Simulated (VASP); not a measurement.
Crystal: HfB.

```
Hf B
1.0
     0.00000    2.31000    2.31000
     2.31000    0.00000    2.31000
     2.31000    2.31000    0.00000
Hf B
1 1
Direct
  0.50000 0.50000 0.50000
  0.00000 0.00000 0.00000
```

Program: VASP 6.6.1. Alike in all runs: task single point; potentials or basis VASP PAW PBE potentials, release 64 (Hf_pv, B); no spin polarisation; cell as given; k mesh 5 × 5 × 5; cutoff (eV) 520; smearing methfessel-paxton 0.1 eV; the mesh is coarse, so values aren't converged.

Problem. Order these runs on this cell by their pressure, lowest first.
A. level r2SCAN
B. level revPBE
C. level PBEsol

Solution. C (25.5 GPa), A (30.5 GPa), B (34.4 GPa).

Caveats: all runs use coarse meshes; the pressure on the cell as given is tens of GPa (some runs); the PAW data sets were made with another functional, which shifts forces and pressure a little (some runs); so large a pressure means that the cell lies far from this level's equilibrium, or that cutoff or potentials fall short (some runs); the potentials were made for another functional, which shifts forces and pressure (some runs).

Wall-clock times with 2 atoms in the input: PBEsol single point, 3.3 s; revPBE single point, 3.7 s; r2SCAN single point, 11 s. They ran on one MPI rank of Intel Xeon Platinum 8488C (Sapphire Rapids). Launch command: `mpirun -np 1 vasp_std > vasp.out`. Each time covers all that its run computed. The hosts were shared, so the times are rough.
